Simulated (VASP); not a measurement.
# NbW (Cmm2) in VASP: notebook

One crystal, NbW, is run at these levels: PBE; tasks: single point.

All numbers are computed with VASP 6.6.1; they aren't measurements. Logs are shortened: lines on timing, memory, paths and dates and some standing lists are left out, and cuts for length are marked.

### 1 Starting point

The structure is orthorhombic, space group Cmm2 (No. 35). The conventional cell has a = 3.235 Å, b = 4.547 Å, c = 4.598 Å, α = 90.00°, β = 90.00°, γ = 90.00°. W (site symmetry mm2) has 4 W at 2.79 Å and 4 Nb at 2.80 to 2.82 Å as nearest neighbours. Nb (site symmetry mm2) has 4 Nb at 2.79 Å and 4 W at 2.80 to 2.82 Å as nearest neighbours.

The cell comes from a database or a generator and needn't be the stable form of this composition.

### 2 Single point, PBE

INCAR reads:

```
  PREC = Accurate
  ENCUT = 520
  EDIFF = 1E-7
  ISMEAR = -1
  SIGMA = 0.05
  LREAL = False
  LASPH = True
  NELM = 100
  ALGO = Normal
  ISIF = 2
  LWAVE = False
  LCHARG = False
  GGA = PE
  NBANDS = 20
```

KPOINTS reads:

```
Automatic mesh
0
Gamma
  12 12 7
```

POSCAR reads:

```
NbW
1.0
    1.6174292500     -2.2736268592      0.0000000000
    1.6174292500      2.2736268592      0.0000000000
    0.0000000000      0.0000000000      4.5984946638
W Nb
1 1
Direct
    0.5000000000      0.5000000000      0.5000000000
    0.0000000000      0.0000000000      0.0021746247
```

Potentials or basis: VASP PAW PBE potentials, release 64 (W_sv, Nb_sv).

Command:

```bash
> cat potpaw_PBE.64/W_sv/POTCAR potpaw_PBE.64/Nb_sv/POTCAR > POTCAR
> mpirun -np 1 vasp_std > vasp.out
```

OUTCAR:

```text
PREC = Accurate
   ENCUT = 520
   EDIFF = 1E-7
   ISMEAR = -1
   LREAL = False
   LASPH = True
   NELM = 100
   ISIF = 2
   GGA = PE

 ion  position               nearest neighbor table
   1  0.500  0.500  0.500-   2 2.80   2 2.80   2 2.82   2 2.82   2 3.23   2 3.23   2 3.24   2 3.24

   2  0.000  0.000  0.002-   1 2.80   1 2.80   1 2.82   1 2.82   1 3.23   1 3.23   1 3.24   1 3.24

  LATTYP: Found a base centered orthorhombic cell.
 ALAT       =     3.2348585000
 B/A-ratio  =     1.4057040573
 C/A-ratio  =     1.4215443006

  Lattice vectors:

 A1 = (   1.6174292500,  -2.2736268592,   0.0000000000)
 A2 = (   1.6174292500,   2.2736268592,   0.0000000000)
 A3 = (   0.0000000000,   0.0000000000,   4.5984946638)

Analysis of symmetry for initial positions (statically):
=====================================================================
 Subroutine PRICEL returns:
 Original cell was already a primitive cell.

 Routine SETGRP: Setting up the symmetry group for a
 base centered orthorhombic supercell.

 Subroutine GETGRP returns: Found  4 space group operations
 (whereof  4 operations were pure point group operations)
 out of a pool of  8 trial point group operations.

The static configuration has the point symmetry C_2v.

Analysis of symmetry for dynamics (positions and initial velocities):
=====================================================================
 Subroutine PRICEL returns:
 Original cell was already a primitive cell.

 Routine SETGRP: Setting up the symmetry group for a
 base centered orthorhombic supercell.

 Subroutine GETGRP returns: Found  4 space group operations
 (whereof  4 operations were pure point group operations)
 out of a pool of  8 trial point group operations.

The dynamic configuration has the point symmetry C_2v.

 Subroutine INISYM returns: Found  4 space group operations
 (whereof  4 operations are pure point group operations),
 and found     1 'primitive' translations

----------------------------------------------------------------------------------------

                                     Primitive cell

  volume of cell :      33.8213

  direct lattice vectors                    reciprocal lattice vectors
     1.617429250 -2.273626859  0.000000000     0.309132532 -0.219912954  0.000000000
     1.617429250  2.273626859  0.000000000     0.309132532  0.219912954  0.000000000
     0.000000000  0.000000000  4.598494664     0.000000000  0.000000000  0.217462468

  length of vectors
     2.790243085  2.790243085  4.598494664     0.379373998  0.379373998  0.217462468

  position of ions in fractional coordinates (direct lattice)
     0.500000000  0.500000000  0.500000000
     0.000000000  0.000000000  0.002174625

  ion indices of the primitive-cell ions
   primitive index   ion index
                 1           1
                 2           2

----------------------------------------------------------------------------------------

 KPOINTS: Automatic mesh

Automatic generation of k-mesh.
 Grid dimensions read from file:
 generate k-points for:   12   12    7

 Generating k-lattice:

  Cartesian coordinates                     Fractional coordinates (reciprocal lattice)
     0.025761044 -0.018326080  0.000000000     0.083333333  0.000000000  0.000000000
     0.025761044  0.018326080  0.000000000     0.000000000  0.083333333  0.000000000
     0.000000000  0.000000000  0.031066067     0.000000000  0.000000000  0.142857143

  Length of vectors
     0.031614500  0.031614500  0.031066067

  Shift w.r.t. Gamma in fractional coordinates (k-lattice)
     0.000000000  0.000000000  0.000000000

 Subroutine IBZKPT returns following result:
 ===========================================

 Found    172 irreducible k-points:

 Following reciprocal coordinates:
            Coordinates               Weight
  0.000000  0.000000  0.000000      1.000000
  0.083333  0.000000  0.000000      4.000000
  0.166667  0.000000  0.000000      4.000000
  0.250000  0.000000  0.000000      4.000000
  0.333333  0.000000  0.000000      4.000000
  0.416667  0.000000  0.000000      4.000000
[... 16 lines left out ...]
  0.500000  0.166667  0.000000      4.000000
 -0.416667  0.166667  0.000000      4.000000
 [... further k-points ...]
   k-points           NKPTS =    172   k-points in BZ     NKDIM =    172   number of bands    NBANDS=     20
   number of dos      NEDOS =    301   number of ions     NIONS =      2
   total plane-waves  NPLWV =  20736
   dimension x,y,z NGX =    24 NGY =   24 NGZ =   36
   dimension x,y,z NGXF=    48 NGYF=   48 NGZF=   72
   ions per type =               1   1
   NGX,Y,Z   is equivalent  to a cutoff of  14.30, 14.30, 13.01 a.u.
   NGXF,Y,Z  is equivalent  to a cutoff of  28.60, 28.60, 26.03 a.u.
 SYSTEM =  unknown system
   PREC   = accura    normal or accurate (medium, high low for compatibility)
   ISTART =      0    job   : 0-new  1-cont  2-samecut
   ICHARG =      2    charge: 1-file 2-atom 10-const
   ISPIN  =      1    spin polarized calculation?
   LNONCOLLINEAR =      F non collinear calculations
   LSORBIT =      F    spin-orbit coupling
   LASPH  =      T    aspherical Exc in radial PAW
   ENCUT  =  520.0 eV  38.22 Ry    6.18 a.u.   5.19  5.19  8.55*2*pi/ulx,y,z
   NELM   =    100;   NELMIN=  2; NELMDL= -5     # of ELM steps
   EDIFF  = 0.1E-06   stopping-criterion for ELM
   LREAL  =      F    real-space projection
   EDIFFG = 0.1E-05   stopping-criterion for IOM
   NSW    =      0    number of steps for IOM
   IBRION =     -1    ionic relax: 0-MD 1-quasi-New 2-CG
   NFREE  =      0    steps in history (QN), initial steepest desc. (CG)
   ISIF   =      2    stress and relaxation
   ISYM   =      2    0-nonsym 1-usesym 2-fastsym
   POTIM  = 0.5000    time-step for ionic-motion
   TEBEG  =    0.0;   TEEND  =   0.0 temperature during run
   PSTRESS=    0.0 pullay stress
   NELECT =      27.0000    total number of electrons
   NUPDOWN=      -1.0000    fix difference up-down
   EMIN   =  10.00;   EMAX   =-10.00  energy-range for DOS
   EFERMI =   0.00;   METHOD = LEGACY
   ISMEAR =    -1;   SIGMA  =   0.05  broadening in eV -4-tet -1-fermi 0-gaus
   EFERMI_NEDOS =   21; number of points for ismear=-14 and -15
   IALGO  =     38    algorithm
   IMIX   =      4    mixing-type and parameters
     AMIX     =   0.40;   BMIX     =  1.00
     AMIX_MAG =   1.60;   BMIX_MAG =  1.00
  volume/ion in A,a.u.               =      16.91       114.12
  Fermi-wavevector in a.u.,A,eV,Ry     =   1.518679  2.869887 31.380291  2.306386
  Thomas-Fermi vector in A             =   2.627767
   LORBIT       =      0    0 simple, 1 ext, 2 COOP (PROOUT), +10 PAW based schemes
   GGA     = PE    functional components
   LHFCALC =     F    Hartree Fock is set to
   AEXX    =    0.0000 exact exchange contribution
   IVDW    =     0    specifies the selected vdW correction
   LEPSILON=     F    determine dielectric tensor
   LRPA    =     F    only Hartree local field effects (RPA)
 non-spin polarized calculation
  energy-cutoff  :      520.00
  volume of cell :       33.82
 maximum number of plane-waves:       928
 NGX is ok and might be reduce to    24
   NGX = 11   NGY = 11   NGZ = 17

 number of electron      27.0000000 magnetization

 Free energy of the ion-electron system (eV)
  ---------------------------------------------------
  ext. energy  EPLUGINS =         0.00000000
  ---------------------------------------------------
  free energy    TOTEN  =       -23.28551767 eV

  energy without entropy =      -23.27555883  energy(sigma->0) =      -23.28053825

 E-fermi :  11.0146     XC(G=0): -13.0529

 val. band max:       11.0108401479   @ k =  -0.3333   0.3333   0.4286
 cond. band min:      11.0275328371   @ k =   0.3333   0.0000   0.2857
 fundamental gap:      0.0166926893
 Fermi energy:        11.0146081971

 k-point     1 :       0.0000    0.0000    0.0000
  band No.  band energies     occupation
      1     -62.4770      2.00000
      2     -43.2518      2.00000
      3     -26.7588      2.00000
      4     -26.3731      2.00000
      5     -26.1773      2.00000
      6     -19.3030      2.00000
[... 12 lines left out ...]
     19      15.0992      0.00000
     20      17.5161      0.00000

 k-point     2 :       0.0833    0.0000    0.0000
  band No.  band energies     occupation
      1     -62.4734      2.00000
      2     -43.2411      2.00000
      3     -26.7500      2.00000
      4     -26.4022      2.00000
      5     -26.2050      2.00000
      6     -19.2974      2.00000
[... 12 lines left out ...]
     19      15.3170      0.00000
     20      17.9000      0.00000

 k-point     3 :       0.1667    0.0000    0.0000
  band No.  band energies     occupation
      1     -62.4638      2.00000
      2     -43.2119      2.00000
      3     -26.7258      2.00000
      4     -26.5121      2.00000
      5     -26.2480      2.00000
      6     -19.2821      2.00000
[... 12 lines left out ...]
     19      15.3842      0.00000
     20      19.0564      0.00000

 k-point     4 :       0.2500    0.0000    0.0000
  band No.  band energies     occupation
      1     -62.4506      2.00000
      2     -43.1716      2.00000
      3     -26.6930      2.00000
      4     -26.6923      2.00000
      5     -26.2714      2.00000
      6     -19.3181      2.00000
[... 12 lines left out ...]
     19      15.1332      0.00000
     20      20.6681      0.00000

 k-point     5 :       0.3333    0.0000    0.0000
  band No.  band energies     occupation
      1     -62.4374      2.00000
      2     -43.1308      2.00000
      3     -26.8798      2.00000
      4     -26.6591      2.00000
      5     -26.2833      2.00000
      6     -19.6164      2.00000
[... 12 lines left out ...]
     19      14.9484      0.00000
     20      20.4225      0.00000
[... 353 lines left out ...]
      6     -19.6285      2.00000
[... 12 lines left out ...]
     19      15.6022      0.00000
     20      19.9356      0.00000

 k-point    22 :       0.4167    0.1667    0.0000
  band No.  band energies     occupation
      1     -62.4160      2.00000
      2     -43.0662      2.00000
      3     -26.9989      2.00000
      4     -26.6116      2.00000
      5     -26.4776      2.00000
      6     -19.7997      2.00000
[... 12 lines left out ...]
     19      16.8817      0.00000
     20      20.3041      0.00000

 k-point    23 :       0.5000    0.1667    0.0000
  band No.  band energies     occupation
      1     -62.4141      2.00000
      2     -43.0615      2.00000
      3     -27.0297      2.00000
      4     -26.6126      2.00000
      5     -26.4602      2.00000
      6     -19.8411      2.00000
[... 12 lines left out ...]
     19      18.5618      0.00000
     20      19.1201      0.00000

 k-point    24 :      -0.4167    0.1667    0.0000
  band No.  band energies     occupation
      1     -62.4189      2.00000
      2     -43.0772      2.00000
      3     -26.9662      2.00000
      4     -26.6289      2.00000
      5     -26.4438      2.00000
      6     -19.7382      2.00000
[... 12 lines left out ...]
     19      16.5977      0.00000
     20      21.0303      0.00000

 [... further k-points ...]

------------------------ aborting loop because EDIFF is reached ----------------------------------------

  FORCE on cell =-STRESS in cart. coord.  units (eV):
  Direction    XX          YY          ZZ          XY          YZ          ZX
  --------------------------------------------------------------------------------------
  -------------------------------------------------------------------------------------
  Total        0.0280629      0.2142723      0.0798324      0.0000000      0.0000000      0.0000000
  in kB        1.3293941     10.1504773      3.7818070      0.0000000      0.0000000      0.0000000
  external PRESSURE =       5.0872261 kB  Pullay stress =       0.0000000 kB

 VOLUME and BASIS-vectors are now :
 -----------------------------------------------------------------------------
  energy-cutoff  :      520.00
  volume of cell :       33.82
      direct lattice vectors                 reciprocal lattice vectors
     1.617429250 -2.273626859  0.000000000     0.309132532 -0.219912954  0.000000000
     1.617429250  2.273626859  0.000000000     0.309132532  0.219912954  0.000000000
     0.000000000  0.000000000  4.598494664     0.000000000  0.000000000  0.217462468

 POSITION                                       TOTAL-FORCE (eV/Angst)
 -----------------------------------------------------------------------------------
      1.61743      0.00000      2.29925         0.000000      0.000000      0.116336
      0.00000      0.00000      0.01000         0.000000      0.000000     -0.116336
 -----------------------------------------------------------------------------------
    total drift:                                0.000000      0.000000      0.000129

  FREE ENERGIE OF THE ION-ELECTRON SYSTEM (eV)
  ---------------------------------------------------
  free  energy   TOTEN  =       -23.2855176735 eV

  energy  without entropy=      -23.2755588327  energy(sigma->0) =      -23.28053825
```

Run time: 65 s. Hardware: 1 thread of Intel Xeon Platinum 8488C (Sapphire Rapids), shared host; peak memory 0.25 GiB.

Results:

| Property | Result |
| --- | --- |
| Free energy | -23.2855 eV |
| Pressure | 0.5 GPa |
| Largest force | 0.116 eV/Å |
| Band gap on the k mesh | none (metal or under the smearing width) |

Forces on the atoms (eV/Å):
```
W    0.000  0.000  0.116
Nb   0.000  0.000 -0.116
```

Levels at points of the mesh, in eV from the Fermi level:
```csv
k point,band 12,band 13,band 14,band 15,band 16,band 17
"(0.00, 0.00, 0.00)",-0.13,-0.09,-0.02,1.75,2.82,2.96
"(0.50, 0.00, 0.00)",-1.87,-1.01,-0.90,2.41,3.10,3.48
"(0.50, 0.50, 0.00)",-2.26,1.85,2.98,3.81,5.59,5.69
```

The run has no spin-orbit coupling, so splittings on W are missing.

(Continued in part 2 of 2.)
